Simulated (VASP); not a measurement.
# Cr3GeN (P-42_1m) in VASP: single point with r2SCAN

Aim: the single point of Cr3GeN with r2SCAN.

All numbers are computed with VASP 6.6.1; they aren't measurements. Logs are shortened: lines on timing, memory, paths and dates and some standing lists are left out, and cuts for length are marked.

## (1) The cell of the first run

The structure is tetragonal, space group P-42_1m (No. 113). Conventional cell: a = 5.375 Å, b = 5.375 Å, c = 4.012 Å, α = 90.00°, β = 90.00°, γ = 90.00°. Within 2.8 Å of Cr (site symmetry m) lie 2 N at 1.95 Å and 3 Ge at 2.48 to 2.73 Å and 6 Cr at 2.60 to 2.78 Å. Cr (site symmetry -4) has 2 N at 2.01 Å and 4 Cr at 2.60 Å and 4 Ge at 2.69 Å within 2.7 Å. Ge (site symmetry 2mm) has 12 Cr at 2.48 to 3.33 Å and 8 N at 3.24 to 3.47 Å within 3.5 Å. Within 2.6 Å of N (site symmetry -4) lie 6 Cr at 1.95 to 2.01 Å.

## (2) Single point, r2SCAN

Input file POSCAR:

```
Cr3GeN
1.0
    5.3750000000      0.0000000000      0.0000000000
    0.0000000000      5.3750000000      0.0000000000
    0.0000000000      0.0000000000      4.0120000000
Cr Ge N
6 2 2
Direct
    0.2041000000      0.7041000000      0.0655000000
    0.7041000000      0.7959000000      0.9345000000
    0.7959000000      0.2959000000      0.0655000000
    0.2959000000      0.2041000000      0.9345000000
    0.0000000000      0.0000000000      0.5000000000
    0.5000000000      0.5000000000      0.5000000000
    0.0000000000      0.5000000000      0.5480000000
    0.5000000000      0.0000000000      0.4520000000
    0.0000000000      0.0000000000      0.0000000000
    0.5000000000      0.5000000000      0.0000000000
```

Input file INCAR.step1:

```
  ALGO = Normal
  EDIFF = 1E-4
  ENCUT = 520
  GGA = PE
  ISMEAR = -1
  LASPH = T
  LCHARG = F
  LREAL = F
  LWAVE = T
  NBANDS = 66
  NELM = 100
  PREC = Accurate
  SIGMA = 0.05
```

Input file INCAR.step2:

```
  ALGO = Normal
  EDIFF = 1E-7
  ENCUT = 520
  ISIF = 2
  ISMEAR = -1
  ISTART = 1
  LASPH = T
  LCHARG = T
  LELF = T
  LMIXTAU = T
  LREAL = F
  LVHAR = T
  LWAVE = F
  METAGGA = R2SCAN
  NBANDS = 66
  NELM = 100
  PREC = Accurate
  SIGMA = 0.05
```

Input file KPOINTS:

```
k-points
0
Gamma
  5 5 7
```

Potentials or basis: VASP PAW PBE potentials, release 64 (Cr_pv, Ge_d, N).

Run with:

```console
$ cat potpaw_PBE.64/Cr_pv/POTCAR potpaw_PBE.64/Ge_d/POTCAR potpaw_PBE.64/N/POTCAR > POTCAR
$ cp INCAR.step1 INCAR
$ mpirun -np 1 vasp_std > vasp.out
$ cp INCAR.step2 INCAR
$ mpirun -np 1 vasp_std > vasp.out
```

OUTCAR:

```text
EDIFF = 1E-7
   ENCUT = 520
   ISIF = 2
   ISMEAR = -1
   ISTART = 1
   LASPH = T
   LREAL = F
   METAGGA = R2SCAN
   NELM = 100
   PREC = Accurate

 ion  position               nearest neighbor table
   1  0.204  0.704  0.066-   9 1.95  10 1.95   7 2.48   7 2.59   5 2.60   6 2.60   8 2.73   4 2.78
                             2 2.78   4 2.78   2 2.78   6 2.98   5 2.98   3 3.10
   2  0.704  0.796  0.934-   9 1.95  10 1.95   8 2.48   8 2.59   6 2.60   5 2.60   7 2.73   1 2.78
                             3 2.78   3 2.78   1 2.78   6 2.98   5 2.98   4 3.10
   3  0.796  0.296  0.066-   9 1.95  10 1.95   7 2.48   7 2.59   5 2.60   6 2.60   8 2.73   4 2.78
                             2 2.78   2 2.78   4 2.78   6 2.98   5 2.98   1 3.10
   4  0.296  0.204  0.934-   9 1.95  10 1.95   8 2.48   8 2.59   6 2.60   5 2.60   7 2.73   1 2.78
                             3 2.78   1 2.78   3 2.78   6 2.98   5 2.98   2 3.10
   5  0.000  0.000  0.500-   9 2.01   9 2.01   3 2.60   4 2.60   1 2.60   2 2.60   7 2.69   8 2.69
                             7 2.69   8 2.69   4 2.98   3 2.98   1 2.98   2 2.98
   6  0.500  0.500  0.500-  10 2.01  10 2.01   3 2.60   4 2.60   1 2.60   2 2.60   7 2.69   8 2.69
                             8 2.69   7 2.69   4 2.98   3 2.98   1 2.98   2 2.98
   7  0.000  0.500  0.548-   1 2.48   3 2.48   1 2.59   3 2.59   5 2.69   6 2.69   5 2.69   6 2.69
                             2 2.73   4 2.73
   8  0.500  0.000  0.452-   2 2.48   4 2.48   2 2.59   4 2.59   5 2.69   6 2.69   6 2.69   5 2.69
                             3 2.73   1 2.73
   9  0.000  0.000  0.000-   1 1.95   2 1.95   3 1.95   4 1.95   5 2.01   5 2.01
  10  0.500  0.500  0.000-   1 1.95   2 1.95   3 1.95   4 1.95   6 2.01   6 2.01

  LATTYP: Found a simple tetragonal cell.
 ALAT       =     5.3750000000
 C/A-ratio  =     0.7464186047

  Lattice vectors:

 A1 = (   5.3750000000,   0.0000000000,   0.0000000000)
 A2 = (   0.0000000000,   5.3750000000,   0.0000000000)
 A3 = (   0.0000000000,   0.0000000000,   4.0120000000)

Analysis of symmetry for initial positions (statically):
=====================================================================
 Subroutine PRICEL returns:
 Original cell was already a primitive cell.

 Routine SETGRP: Setting up the symmetry group for a
 simple tetragonal supercell.

 Subroutine GETGRP returns: Found  8 space group operations
 (whereof  4 operations were pure point group operations)
 out of a pool of 16 trial point group operations.

The static configuration has the point symmetry S_4 .
 The point group associated with its full space group is D_2d.

Analysis of symmetry for dynamics (positions and initial velocities):
=====================================================================
 Subroutine PRICEL returns:
 Original cell was already a primitive cell.

 Routine SETGRP: Setting up the symmetry group for a
 simple tetragonal supercell.

 Subroutine GETGRP returns: Found  8 space group operations
 (whereof  4 operations were pure point group operations)
 out of a pool of 16 trial point group operations.

The dynamic configuration has the point symmetry S_4 .
 The point group associated with its full space group is D_2d.

 Subroutine INISYM returns: Found  8 space group operations
 (whereof  4 operations are pure point group operations),
 and found     1 'primitive' translations

----------------------------------------------------------------------------------------

                                     Primitive cell

  volume of cell :     115.9092

  direct lattice vectors                    reciprocal lattice vectors
     5.375000000  0.000000000  0.000000000     0.186046512  0.000000000  0.000000000
     0.000000000  5.375000000  0.000000000     0.000000000  0.186046512  0.000000000
     0.000000000  0.000000000  4.012000000     0.000000000  0.000000000  0.249252243

  length of vectors
     5.375000000  5.375000000  4.012000000     0.186046512  0.186046512  0.249252243

  position of ions in fractional coordinates (direct lattice)
     0.204100000  0.704100000  0.065500000
     0.704100000  0.795900000  0.934500000
     0.795900000  0.295900000  0.065500000
     0.295900000  0.204100000  0.934500000
     0.000000000  0.000000000  0.500000000
     0.500000000  0.500000000  0.500000000
     0.000000000  0.500000000  0.548000000
     0.500000000  0.000000000  0.452000000
     0.000000000  0.000000000  0.000000000
     0.500000000  0.500000000  0.000000000

  ion indices of the primitive-cell ions
   primitive index   ion index
                 1           1
                 2           2
                 3           3
                 4           4
                 5           5
                 6           6
                 7           7
                 8           8
                 9           9
                10          10

----------------------------------------------------------------------------------------

 KPOINTS: k-points

Automatic generation of k-mesh.
 Grid dimensions read from file:
 generate k-points for:    5    5    7

 Generating k-lattice:

  Cartesian coordinates                     Fractional coordinates (reciprocal lattice)
     0.037209302  0.000000000  0.000000000     0.200000000  0.000000000  0.000000000
     0.000000000  0.037209302  0.000000000     0.000000000  0.200000000  0.000000000
     0.000000000  0.000000000  0.035607463     0.000000000  0.000000000  0.142857143

  Length of vectors
     0.037209302  0.037209302  0.035607463

  Shift w.r.t. Gamma in fractional coordinates (k-lattice)
     0.000000000  0.000000000  0.000000000

 Subroutine IBZKPT returns following result:
 ===========================================

 Found     24 irreducible k-points:

 Following reciprocal coordinates:
            Coordinates               Weight
  0.000000  0.000000  0.000000      1.000000
  0.200000  0.000000  0.000000      4.000000
  0.400000  0.000000  0.000000      4.000000
  0.200000  0.200000  0.000000      4.000000
  0.400000  0.200000  0.000000      8.000000
  0.400000  0.400000  0.000000      4.000000
[... 16 lines left out ...]
  0.400000  0.200000  0.428571     16.000000
  0.400000  0.400000  0.428571      8.000000
   k-points           NKPTS =     24   k-points in BZ     NKDIM =     24   number of bands    NBANDS=     66
   number of dos      NEDOS =    301   number of ions     NIONS =     10
   total plane-waves  NPLWV =  48000
   dimension x,y,z NGX =    40 NGY =   40 NGZ =   30
   dimension x,y,z NGXF=    80 NGYF=   80 NGZF=   60
   ions per type =               6   2   2
   NGX,Y,Z   is equivalent  to a cutoff of  12.37, 12.37, 12.43 a.u.
   NGXF,Y,Z  is equivalent  to a cutoff of  24.74, 24.74, 24.86 a.u.
 SYSTEM =  unknown system
   PREC   = accura    normal or accurate (medium, high low for compatibility)
   ISTART =      1    job   : 0-new  1-cont  2-samecut
   ICHARG =      0    charge: 1-file 2-atom 10-const
   ISPIN  =      1    spin polarized calculation?
   LNONCOLLINEAR =      F non collinear calculations
   LSORBIT =      F    spin-orbit coupling
   LASPH  =      T    aspherical Exc in radial PAW
   ENCUT  =  520.0 eV  38.22 Ry    6.18 a.u.   9.99  9.99  7.46*2*pi/ulx,y,z
   NELM   =    100;   NELMIN=  2; NELMDL=  0     # of ELM steps
   EDIFF  = 0.1E-06   stopping-criterion for ELM
   LREAL  =      F    real-space projection
   EDIFFG = 0.1E-05   stopping-criterion for IOM
   NSW    =      0    number of steps for IOM
   IBRION =     -1    ionic relax: 0-MD 1-quasi-New 2-CG
   NFREE  =      0    steps in history (QN), initial steepest desc. (CG)
   ISIF   =      2    stress and relaxation
   ISYM   =      2    0-nonsym 1-usesym 2-fastsym
   POTIM  = 0.5000    time-step for ionic-motion
   TEBEG  =    0.0;   TEEND  =   0.0 temperature during run
   PSTRESS=    0.0 pullay stress
   NELECT =     110.0000    total number of electrons
   NUPDOWN=      -1.0000    fix difference up-down
   EMIN   =  10.00;   EMAX   =-10.00  energy-range for DOS
   EFERMI =   0.00;   METHOD = LEGACY
   ISMEAR =    -1;   SIGMA  =   0.05  broadening in eV -4-tet -1-fermi 0-gaus
   EFERMI_NEDOS =   21; number of points for ismear=-14 and -15
   IALGO  =     38    algorithm
   IMIX   =      4    mixing-type and parameters
     AMIX     =   0.40;   BMIX     =  1.00
     AMIX_MAG =   1.60;   BMIX_MAG =  1.00
  volume/ion in A,a.u.               =      11.59        78.22
  Fermi-wavevector in a.u.,A,eV,Ry     =   1.608792  3.040175 35.214738  2.588210
  Thomas-Fermi vector in A             =   2.704605
   LORBIT       =      0    0 simple, 1 ext, 2 COOP (PROOUT), +10 PAW based schemes
   METAGGA = R2SCAN    functional components
   LHFCALC =     F    Hartree Fock is set to
   AEXX    =    0.0000 exact exchange contribution
   IVDW    =     0    specifies the selected vdW correction
   LEPSILON=     F    determine dielectric tensor
   LRPA    =     F    only Hartree local field effects (RPA)
 non-spin polarized calculation
  energy-cutoff  :      520.00
  volume of cell :      115.91
 maximum number of plane-waves:      3142
 NGX is ok and might be reduce to    40
   NGX = 19   NGY = 19   NGZ = 15

 number of electron     109.9999936 magnetization

 Free energy of the ion-electron system (eV)
  ---------------------------------------------------
  ext. energy  EPLUGINS =         0.00000000
  ---------------------------------------------------
  free energy    TOTEN  =      -137.12758094 eV

  energy without entropy =     -137.04791755  energy(sigma->0) =     -137.08774924

 E-fermi :   9.9577     XC(G=0): -14.1831

 val. band max:        9.9520709279   @ k =   0.0000   0.0000   0.4286
 cond. band min:       9.9685981397   @ k =   0.4000   0.4000   0.1429
 fundamental gap:      0.0165272118
 Fermi energy:         9.9576728028

 k-point     1 :       0.0000    0.0000    0.0000
  band No.  band energies     occupation
      1     -35.3283      2.00000
      2     -35.2600      2.00000
      3     -35.2600      2.00000
      4     -35.1705      2.00000
      5     -35.1674      2.00000
      6     -35.0854      2.00000
[... 1645 lines left out ...]
     65      11.5675      0.00000
     66      11.7893      0.00000

------------------------ aborting loop because EDIFF is reached ----------------------------------------

  FORCE on cell =-STRESS in cart. coord.  units (eV):
  Direction    XX          YY          ZZ          XY          YZ          ZX
  --------------------------------------------------------------------------------------
  -------------------------------------------------------------------------------------
  Total       -9.5808337     -9.5808337     -9.1472663      0.0000000      0.0000000      0.0000000
  in kB     -132.4329400   -132.4329400   -126.4398702      0.0000000      0.0000000      0.0000000
  external PRESSURE =    -130.4352501 kB  Pullay stress =       0.0000000 kB

 VOLUME and BASIS-vectors are now :
 -----------------------------------------------------------------------------
  energy-cutoff  :      520.00
  volume of cell :      115.91
      direct lattice vectors                 reciprocal lattice vectors
     5.375000000  0.000000000  0.000000000     0.186046512  0.000000000  0.000000000
     0.000000000  5.375000000  0.000000000     0.000000000  0.186046512  0.000000000
     0.000000000  0.000000000  4.012000000     0.000000000  0.000000000  0.249252243

 POSITION                                       TOTAL-FORCE (eV/Angst)
 -----------------------------------------------------------------------------------
      1.09704      3.78454      0.26279         0.120595      0.120595      0.621072
      3.78454      4.27796      3.74921         0.120595     -0.120595     -0.621072
      4.27796      1.59046      0.26279        -0.120595     -0.120595      0.621072
      1.59046      1.09704      3.74921        -0.120595      0.120595     -0.621072
      0.00000      0.00000      2.00600        -0.000000     -0.000000      0.000000
      2.68750      2.68750      2.00600        -0.000000     -0.000000      0.000000
      0.00000      2.68750      2.19858        -0.000000     -0.000000     -0.046089
      2.68750      0.00000      1.81342        -0.000000     -0.000000      0.046089
      0.00000      0.00000      0.00000        -0.000000     -0.000000      0.000000
      2.68750      2.68750      0.00000        -0.000000      0.000000      0.000000
 -----------------------------------------------------------------------------------
    total drift:                               -0.000001     -0.000001     -0.000000

  FREE ENERGIE OF THE ION-ELECTRON SYSTEM (eV)
  ---------------------------------------------------
  free  energy   TOTEN  =      -137.1275809364 eV

  energy  without entropy=     -137.0479175526  energy(sigma->0) =     -137.08774924
```

Run time: 21 min. Hardware: 1 thread of AMD EPYC 7R43 (Zen 3), shared host; peak memory 0.27 GiB.

What came out:

```
Free energy            : -137.1276 eV
Pressure               : -13.0 GPa
Largest force          : 0.644 eV/Å
Band gap on the k mesh : zero (bands 55 and 56 overlap by 0.69 eV)
```

Forces in eV/Å, atoms in the order of the input:
```
Cr   0.121  0.121  0.621
Cr   0.121 -0.121 -0.621
Cr  -0.121 -0.121  0.621
Cr  -0.121  0.121 -0.621
Cr   0.000  0.000  0.000
Cr   0.000  0.000  0.000
Ge   0.000  0.000 -0.046
Ge   0.000  0.000  0.046
N    0.000  0.000  0.000
N    0.000  0.000  0.000
```

Caveat: the cell stands under tension; the PAW data sets were made with another functional, which shifts forces and pressure a little; the run has no spin polarisation. Spin polarisation is off, so any magnetic state and its effect on volume and gap are missing.
